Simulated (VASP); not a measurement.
Set up this calculation in VASP 6.6.1, as the native input.

```
Task                   : work function
Functional             : PBE
Potentials or basis    : VASP PAW PBE potentials, release 64 (Bi_d, Ga_d)
Cutoff                 : 520 eV
k mesh                 : 7 × 7 × 1
Occupations            : fermi-dirac, width 0.05 eV
Spin                   : no spin polarisation
Dipole correction      : yes
Further INCAR settings : ALGO = Normal; EDIFF = 1e-07; EFIELD = 0
```

The structure of GaBi lies in POSCAR:

```
GaBi
1.0
    4.5009669468      0.0000000000      0.0000000000
   -2.2504834734      3.8979517175      0.0000000000
    0.0000000000      0.0000000000     23.2688042766
Bi Ga
3 3
Direct
    0.3333333333      0.6666666667      0.3223199573
    0.6666666667      0.3333333333      0.4802577730
    0.0000000000      0.0000000000      0.6381955888
    0.6666666667      0.3333333333      0.3618044112
    0.0000000000      0.0000000000      0.5197422270
    0.3333333333      0.6666666667      0.6776800427
```

One way to write it, as run:

INCAR

```
SYSTEM = GaBi
PREC     = Accurate       ! precision mode
ENCUT    = 520            ! plane-wave cutoff, eV
EDIFF    = 1E-7           ! SCF threshold, eV
ISMEAR   = -1             ! smearing method
SIGMA    = 0.05           ! smearing width, eV
LREAL    = .False.        ! projectors in reciprocal space
LASPH    = .True.         ! aspherical terms in the spheres
NELM     = 100            ! most SCF steps
ALGO     = Normal         ! electronic algorithm
ISIF     = 2              ! what is computed and relaxed
LWAVE    = .False.        ! write WAVECAR
LCHARG   = .False.        ! write CHGCAR
LDIPOL   = .True.       
IDIPOL   = 3            
DIPOL    = 0.5 0.5 0.500
GGA      = PE             ! functional
EFIELD   = 0            
LVHAR    = .True.       
LVACPOTAV= .True.
```

KPOINTS

```
regular mesh
0
Gamma
  7 7 1
  0 0 0
```

Potentials or basis: VASP PAW PBE potentials, release 64 (Bi_d, Ga_d).

Run with:

```bash
$ cat potpaw_PBE.64/Bi_d/POTCAR potpaw_PBE.64/Ga_d/POTCAR > POTCAR
$ mpirun -np 1 vasp_std > vasp.out
```

It gave:

```json
{
 "Largest force": "0.647 eV/Å",
 "Band gap on the k mesh": "none (metal or under the smearing width)",
 "Work function of the upper face": "3.66 eV",
 "Work function of the lower face": "4.67 eV"
}
```

Caveat: spin-orbit coupling is left out, which moves the levels of the heavy elements.

Wall time 5 min on 1 thread of Intel(R) Xeon(R) Platinum 8375C CPU @ 2.90GHz (Ice Lake), on a shared host, peak memory 0.57 GiB.
